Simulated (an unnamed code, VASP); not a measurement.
# Cross-check of CoO between VASP and the unnamed code

Wanted: the spread between two codes on one cell, functional and k mesh. The cell is taken from a series of runs on this material, whose earlier steps may have relaxed, scaled, displaced or heated it; both programs get it as it stands.

Method: plane waves, with VASP 6.6.1 beside it; PBEsol, DFT+U, in the unnamed code.

## Step 1: The starting structure

It takes space group Fm-3m (No. 225, cubic). Conventional cell: a = 4.263 Å, b = 4.263 Å, c = 4.263 Å, α = 90.00°, β = 90.00°, γ = 90.00°. Co has 6 O at 2.13 Å nearest. O has 6 Co at 2.13 Å nearest. Farther neighbours and most contacts between anions are not listed.

## Step 2: unnamed code: single point, PBEsol, DFT+U, pair 1

The unnamed code runs on its default PAW (the set named soft_2) files.

With cell and atoms fixed, the geometry can't cause a difference; cores, projectors, grids and the points listed under the comparison can.

input.yaml reads:

```yaml
crystal:
  lattice:
    - [0.0, 2.1315, 2.1315]
    - [0.0, 2.1315, -2.1315]
    - [-6.3945, -2.1315, 0.0]
  atoms:
    - { symbol: Co, position: [0.0, 0.0, 0.0], spin: 3.0 }
    - { symbol: Co, position: [0.333333333, 0.333333333, 0.666666667], spin: 3.0 }
    - { symbol: Co, position: [0.666666667, 0.666666667, 0.333333333], spin: -3.0 }
    - { symbol: O, position: [0.833333333, 0.833333333, 0.666666667] }
    - { symbol: O, position: [0.166666667, 0.166666667, 0.333333333] }
    - { symbol: O, position: [0.5, 0.5, 0.0] }
magnetization:
  spin_polarized: true
kpoints:
  mp_grid: { grid: [8, 8, 8] }
hamiltonian:
  xc: pbesol
  hubbard:
    sites:
      - { species: Co, l: d, u_eff: 2.31 }
      - { site: 0, l: d, u_eff: 2.31, starting_ns: [{ spin: up, occupation_matrix: co1_major }, { spin: down, occupation_matrix: co1_minor }] }
      - { site: 1, l: d, u_eff: 2.31, starting_ns: [{ spin: up, occupation_matrix: co1_major }, { spin: down, occupation_matrix: co1_minor }] }
      - { site: 2, l: d, u_eff: 2.31, starting_ns: [{ spin: up, occupation_matrix: co1_minor }, { spin: down, occupation_matrix: co1_major }] }
    projectors: ortho-atomic
    occupation_matrices:
      co1_major:
        matrix:
          - [0.996, 0.0, 0.0, 0.0, 0.0]
          - [0.0, 0.998, 0.0, 0.0, 0.0]
          - [0.0, 0.0, 0.998, 0.0, 0.0]
          - [0.0, 0.0, 0.0, 0.996, 0.0]
          - [0.0, 0.0, 0.0, 0.0, 0.998]
      co1_minor:
        matrix:
          - [0.189, -0.062, -0.062, 0.0, -0.125]
          - [-0.062, 0.659, -0.293, -0.108, 0.293]
          - [-0.062, -0.293, 0.659, 0.108, 0.293]
          - [0.0, -0.108, 0.108, 0.189, 0.0]
          - [-0.125, 0.293, 0.293, 0.0, 0.659]
scf:
  occupations: { method: fermi_dirac, width: 0.05 }
output:
  eigenvalues: true
```

The run is started by

```sh
dft run input.yaml --threads 4 --pin off --max-ram 8192MiB --backend cpu --events-out ev --progress --plain --runs-dir out
```

Numbers of over 12 decimals in the logs are rounded to 6 here.

The log of the run:

```text
Warning: crystal.symmetry: narrowed to the stabiliser of the occupation matrices — unitary ops 16 → 2; lowered by the specified shells (site 0, l: d), (site 1, l: d), (site 2, l: d); largest admitted image defect 4.4e-16, smallest excluded 5.3e-4 — at a rounding scale rather than a splitting's, so precision (not physics) most likely lowered the group: (i) a fixed point transcribed at too few decimals — re-emit the block at full precision (to 7 decimals or more, rounded to nearest) from a symmetrised source (a converged report's `n_mat` / `n_mat_spinor`) (of a frozen-density pass: in the run whose state it reads); [rest of the remark cut]
Engine: dft, aarch64-unknown-linux-gnu
Pseudopotentials: kind: paw
Pseudopotential: Co, paw, valence charge 17, recommended cutoff 420 eV (normal), Co.paw
Pseudopotential: O, paw, valence charge 6, recommended cutoff 420 eV (normal), O.paw
Functional definition: PBEsol
  exchange = pbesol_x
  correlation = pbesol_c
Crystal: 6 atoms, lattice volume = 58.104 Å³
Basis set: ecut = 420 eV, 1097 PW (Γ)
Bands: 47, of which v1, the nominal top of the filled ones, is band 35 counted from 1 (34 counted from 0)
Symmetry: 2 space group operations
k-points: 260 of 512
Non-local potential: Co, projectors of the file, l = 0: 3, l = 1: 2, l = 2: 3, l = 3: 1
Non-local potential: O, projectors of the file, l = 0: 2, l = 1: 2, l = 2: 1
PAW form: soft (Blöchl's): semilocal exchange-correlation on the pseudo side does not see the compensation charge
PAW frozen core: Co, regenerated for the run's functional, and the local potential with it (the file was generated under x = pbe(κ = 0.804, μ = 0.219515), c = pbe(β = 0.066725))
PAW frozen core: O, regenerated for the run's functional, and the local potential with it (the file was generated under x = pbe(κ = 0.804, μ = 0.219515), c = pbe(β = 0.066725))
PAW one-centre angular grid: Co, 590 points (default); XC on 64 Gauss nodes
PAW one-centre angular grid: O, 110 points (default); XC on 64 Gauss nodes
Initial density: superposition of atomic densities (chi_scale 0.1, normalization cell, long waves kept (reshape's long-wave potential 0.00 eV rms))
Starting moments: Σ|m| = 9 μB on 3 of 6 sites
Initial wavefunctions: pseudopotential atomic-orbital guess
Functional: x = pbesol(κ = 0.804, μ = 0.123457), c = pbesol(β = 0.046)
SCF iter   1: F=—  HF=-16959.218428 eV  |F-HF|=—  |Δ(HF+E_count)|=         —  Δρ=2.53e-1 (↑1.89e-1 ↓2.53e-1)  dr2=6.51e1  dr2_m=7.98e0  M=1.581 μB ∫|m|=4.981 μB  β_m=0.30  ethr=3.10e-3  ⟨swp⟩=5.3  Hψ=79794  notcnv=0  defer=76
preconditioner: auto → Kerker (q_TF=auto, 2.808 Å⁻¹)  [metal: Δε(μ)=0.001 eV  Ē_g=12.431 eV  σ=0.050 eV  W_gap=0.01  n_scr=20 (ndim 8)  ℏωp=32.7 eV  f_vac=0.000  D(μ)=7.39/eV (n_scr^D=104)]
spin=Collinear: Kerker preconditioning applied to the charge; magnetization (m = ρ↑ − ρ↓) channel mixes plain (no charge-response kernel on spin).
SCF iter   2: F=—  HF=-16954.080884 eV  |F-HF|=—  |Δ(HF+E_count)|=    5.14e0  Δρ=9.18e-2 (↑7.14e-2 ↓9.18e-2)  dr2=2.81e0  dr2_m=1.67e0  M=3.000 μB ∫|m|=8.506 μB  β_m=1.00  ethr=3.10e-3  ⟨swp⟩=3.0  Hψ=54420  notcnv=0  defer=2158
preconditioner: auto → Resta (q_TF=auto, 2.808 Å⁻¹)  ε∞=8.1  [insulator: Δε(μ)=0.479 eV  Ē_g=12.248 eV  σ=0.050 eV  W_gap=0.98  n_scr=20 (ndim 8)  ℏωp=32.7 eV  f_vac=0.000  D(μ)=0.01/eV (n_scr^D=0)  ε∞_Penn≈8.1]
spin=Collinear: Resta preconditioning applied to the charge; magnetization (m = ρ↑ − ρ↓) channel mixes plain (no charge-response kernel on spin).
SCF iter   3: F=—  HF=-16953.908607 eV  |F-HF|=—  |Δ(HF+E_count)|=   1.72e-1  Δρ=3.82e-2 (↑3.82e-2 ↓3.71e-2)  dr2=9.22e-1  dr2_m=6.00e-3  M=3.000 μB ∫|m|=8.522 μB  β_m=1.00  ethr=3.10e-3  ⟨swp⟩=2.9  Hψ=48719  notcnv=0  defer=2385
SCF iter   4: F=—  HF=-16954.448264 eV  |F-HF|=—  |Δ(HF+E_count)|=   5.40e-1  Δρ=2.09e-2 (↑1.77e-2 ↓2.09e-2)  dr2=4.78e-1  dr2_m=1.95e-2  M=2.996 μB ∫|m|=8.425 μB  β_m=0.30  ethr=1.34e-3  ⟨swp⟩=3.0  Hψ=45496  notcnv=0  defer=2385
Mixer restart at iter 4: flushing history
spin-set hold released at iteration 4 (site moments contracting): the magnetisation degrees of freedom join the quasi-Newton model from the next iteration; the mixer history was flushed
SCF iter   5: F=—  HF=-16954.534573 eV  |F-HF|=—  |Δ(HF+E_count)|=   8.63e-2  Δρ=7.21e-3 (↑5.91e-3 ↓7.21e-3)  dr2=2.15e-2  dr2_m=6.31e-3  M=3.000 μB ∫|m|=8.519 μB  β_m=0.41  ethr=6.93e-4  ⟨swp⟩=2.1  Hψ=37856  notcnv=0  defer=2660
SCF iter   6: F=—  HF=-16954.702093 eV  |F-HF|=—  |Δ(HF+E_count)|=   1.68e-1  Δρ=4.43e-3 (↑3.71e-3 ↓4.43e-3)  dr2=1.13e-2  dr2_m=2.45e-3  M=3.000 μB ∫|m|=8.537 μB  β_m=0.67  ethr=3.11e-5  ⟨swp⟩=2.0  Hψ=43480  notcnv=0  defer=2660
SCF iter   7: F=—  HF=-16954.771365 eV  |F-HF|=—  |Δ(HF+E_count)|=   6.93e-2  Δρ=8.98e-4 (↑8.04e-4 ↓8.98e-4)  dr2=7.75e-4  dr2_m=5.07e-5  M=3.000 μB ∫|m|=8.549 μB  β_m=0.68  ethr=1.63e-5  ⟨swp⟩=2.0  Hψ=43509  notcnv=0  defer=2660
SCF iter   8: F=—  HF=-16954.771458 eV  |F-HF|=—  |Δ(HF+E_count)|=   9.33e-5  Δρ=5.37e-4 (↑4.51e-4 ↓5.37e-4)  dr2=1.74e-4  dr2_m=2.34e-5  M=3.000 μB ∫|m|=8.548 μB  β_m=0.84  ethr=1.12e-6  ⟨swp⟩=2.0  Hψ=36382  notcnv=0  defer=2660
SCF iter   9: F=—  HF=-16954.771604 eV  |F-HF|=—  |Δ(HF+E_count)|=   1.46e-4  Δρ=3.36e-4 (↑3.36e-4 ↓2.88e-4)  dr2=1.00e-4  dr2_m=8.52e-6  M=3.000 μB ∫|m|=8.548 μB  β_m=0.92  ethr=2.52e-7  ⟨swp⟩=2.0  Hψ=32507  notcnv=0  defer=2660
SCF iter  10: F=—  HF=-16954.771630 eV  |F-HF|=—  |Δ(HF+E_count)|=   2.63e-5  Δρ=2.93e-4 (↑2.40e-4 ↓2.93e-4)  dr2=8.41e-5  dr2_m=3.46e-6  M=3.000 μB ∫|m|=8.549 μB  β_m=0.74  ethr=1.45e-7  ⟨swp⟩=2.0  Hψ=39157  notcnv=0  defer=2660
SCF iter  11: F=—  HF=-16954.771616 eV  |F-HF|=—  |Δ(HF+E_count)|=   1.42e-5  Δρ=9.33e-5 (↑9.33e-5 ↓6.47e-5)  dr2=2.40e-6  dr2_m=1.27e-6  M=3.000 μB ∫|m|=8.549 μB  β_m=0.87  ethr=1.22e-7  ⟨swp⟩=2.0  Hψ=36001  notcnv=0  defer=2660
SCF iter  12: F=—  HF=-16954.771630 eV  |F-HF|=—  |Δ(HF+E_count)|=   1.42e-5  Δρ=7.87e-5 (↑7.87e-5 ↓5.42e-5)  dr2=2.98e-6  dr2_m=8.94e-7  M=3.000 μB ∫|m|=8.549 μB  β_m=0.94  ethr=3.48e-9  ⟨swp⟩=2.0  Hψ=39724  notcnv=0  defer=2660
SCF iter  13: F=—  HF=-16954.771635 eV  |F-HF|=—  |Δ(HF+E_count)|=   4.78e-6  Δρ=7.19e-5 (↑7.19e-5 ↓5.39e-5)  dr2=2.32e-6  dr2_m=7.48e-7  M=3.000 μB ∫|m|=8.549 μB  β_m=0.97  ethr=3.48e-9  ⟨swp⟩=2.0  Hψ=39197  notcnv=0  defer=2660
SCF iter  14: F=—  HF=-16954.771644 eV  |F-HF|=—  |Δ(HF+E_count)|=   8.70e-6  Δρ=5.73e-5 (↑5.73e-5 ↓4.14e-5)  dr2=1.17e-6  dr2_m=5.24e-7  M=3.000 μB ∫|m|=8.549 μB  β_m=0.46  ethr=3.37e-9  ⟨swp⟩=2.0  Hψ=39204  notcnv=0  defer=2660
SCF iter  15: F=—  HF=-16954.771655 eV  |F-HF|=—  |Δ(HF+E_count)|=   1.16e-5  Δρ=3.52e-5 (↑3.52e-5 ↓2.70e-5)  dr2=3.33e-7  dr2_m=2.37e-7  M=3.000 μB ∫|m|=8.550 μB  β_m=0.88  ethr=1.69e-9  ⟨swp⟩=2.2  Hψ=39812  notcnv=0  defer=2660
SCF iter  16: F=-16954.771664 eV  HF=-16954.771664 eV  |F-HF|=5.68e-10  |Δ(HF+E_count)|=   8.26e-6  Δρ=1.07e-5 (↑7.58e-6 ↓1.07e-5)  dr2=5.35e-8  dr2_m=1.68e-8  M=3.000 μB ∫|m|=8.550 μB  ethr=1.45e-10  ⟨swp⟩=9.8  Hψ=107819  notcnv=0
SCF 1 converged in 16 iterations: F = -16954.771664 eV  dr2 = 5.35e-8
  greatest PAW one-centre occupation: 1.004 electrons in one spin orbital (limit 2), on the Co atom at site 1 (counted from 0), in its partial waves of l = 1
SCF converged after 16 iterations
Magnetization: 3.0000 μB (36.0000 up, 33.0000 down)
Absolute magnetization: 8.5492 μB (∫|ρ↑−ρ↓|, with the PAW one-centre terms)
Spin contamination: 2.9253 ħ² per cell (⟨S²⟩ above its minimum at these occupations)
Per-site moments (μB) at R_I (Å): [(2.548534, 0.879244), (2.548534, 0.879244), (-2.524650, 0.87924375), (0.172755, 0.879244), (-0.078075, 0.87924375), (0.172755, 0.879244)]
Free energy (F): -16954.771664 eV
Harris-Foulkes:  -16954.771664 eV  (|F-HF|=5.68e-10)
Internal energy: -16954.771637 eV  (E = F + TS)
E sigma→0 (E₀):  -16954.771650 eV
Entropy (-TS):   -0.000027 eV (-0.004 meV/atom)
Fermi energy:    13.908639 eV
--- Per-component energies (eV) ---
  E_band       = -945.760224
  E_kinetic    = 1849.319446
  E_local      = -10305.047293  (includes V_loc(G=0)·N_el)
  E_nonlocal   = 1549.263380
  E_hartree    = 4220.251745
  E_xc         = -678.643497
  E_vxc        = -876.588523  (∫ρ·V_xc dr)
  E_hubbard    = 1.346386  (on-site DFT+U / exact-exchange correction)
  E_vhub       = -22.769390  (the Hubbard potential's part of the band-sum identity)
  E_paw        = -4915.745218  (= ΣΔE_a)
  E_vpaw       = -1580.437466  (= ΣTr[D̂ρ^β])
  E_aug_tail   = 0.007491  (compensation charges beyond the density's cutoff)
  E_ewald      = -8676.195198
  E_core_change = 0.671121  (= ΣΔE_core)
  E_smearing   = -0.000027  (= −TS)
  E_closure    = 0.000000  (closes the sum)
  Σ components = -16954.771664   (vs F -16954.771664, Δ=0.00e0)
--- Specified on-site occupations, and those of the state reported ---
  electrons in the specified blocks: 22.0230 specified, 22.0451 found
  site 2 (l=d) ↑: largest change of an orbital's occupation 0.0277; electrons 2.3550 specified, 2.3776 found; spectral distance 0.0223
  site 0 (l=d) ↓: largest change of an orbital's occupation 0.0148; electrons 2.3550 specified, 2.3656 found; spectral distance 0.0124
  site 1 (l=d) ↓: largest change of an orbital's occupation 0.0148; electrons 2.3550 specified, 2.3656 found; spectral distance 0.0124
  site 2 (l=d) ↓: largest change of an orbital's occupation 0.0059; electrons 4.9860 specified, 4.9738 found; spectral distance 0.0074
  site 0 (l=d) ↑: largest change of an orbital's occupation 0.0025; electrons 4.9860 specified, 4.9812 found; spectral distance 0.0035
  site 1 (l=d) ↑: largest change of an orbital's occupation 0.0025; electrons 4.9860 specified, 4.9812 found; spectral distance 0.0035
--- Band table (eV; the first three rows and the last of 520) ---
  k-point 0 ↑: bands = [... 31 lower, 10.9956, 11.0085, 11.2660, 11.3348, 12.3596, 14.4675, 14.7172, 14.8063, ... 8 higher]
  k-point 1 ↑: bands = [... 31 lower, 11.0368, 11.0438, 11.2787, 11.3316, 12.3551, 14.4656, 14.8061, 14.9273, ... 8 higher]
  k-point 2 ↑: bands = [... 31 lower, 11.1077, 11.1484, 11.3017, 11.3445, 12.3417, 14.4604, 14.8056, 15.0759, ... 8 higher]
  k-point 259 ↓: bands = [... 31 lower, 12.4418, 12.5444, 14.7067, 14.7930, 15.2457, 15.2848, 15.3785, 15.7546, ... 8 higher]
Occupation matrices written to <dir>
```

Wall time 26 s (4 threads of Arm Neoverse V2, shared host); peak memory 1.3 GiB.

Reading the cycles: dr2 is the Hartree energy of the density residual (eV), the measure of convergence; HF is the Harris–Foulkes estimate of the energy, which meets the free energy F at convergence.

(Part 1 of 3 ends here.)

[Lines on the potential files, build, host, timing and source positions are cut from VASP's logs without a mark.]

[Logs are printed without paths, hosts, clocks, repeated set-up lines and the standing remarks that a program may print on its own settings, such as how far it seeks lower states.]

[Hosts, paths, dates, database ids (printed as entryN), source tags and the programs' standing remarks are cut or masked in the printed files.]

[VASP runs that did not converge can be left out without a line of their own.]
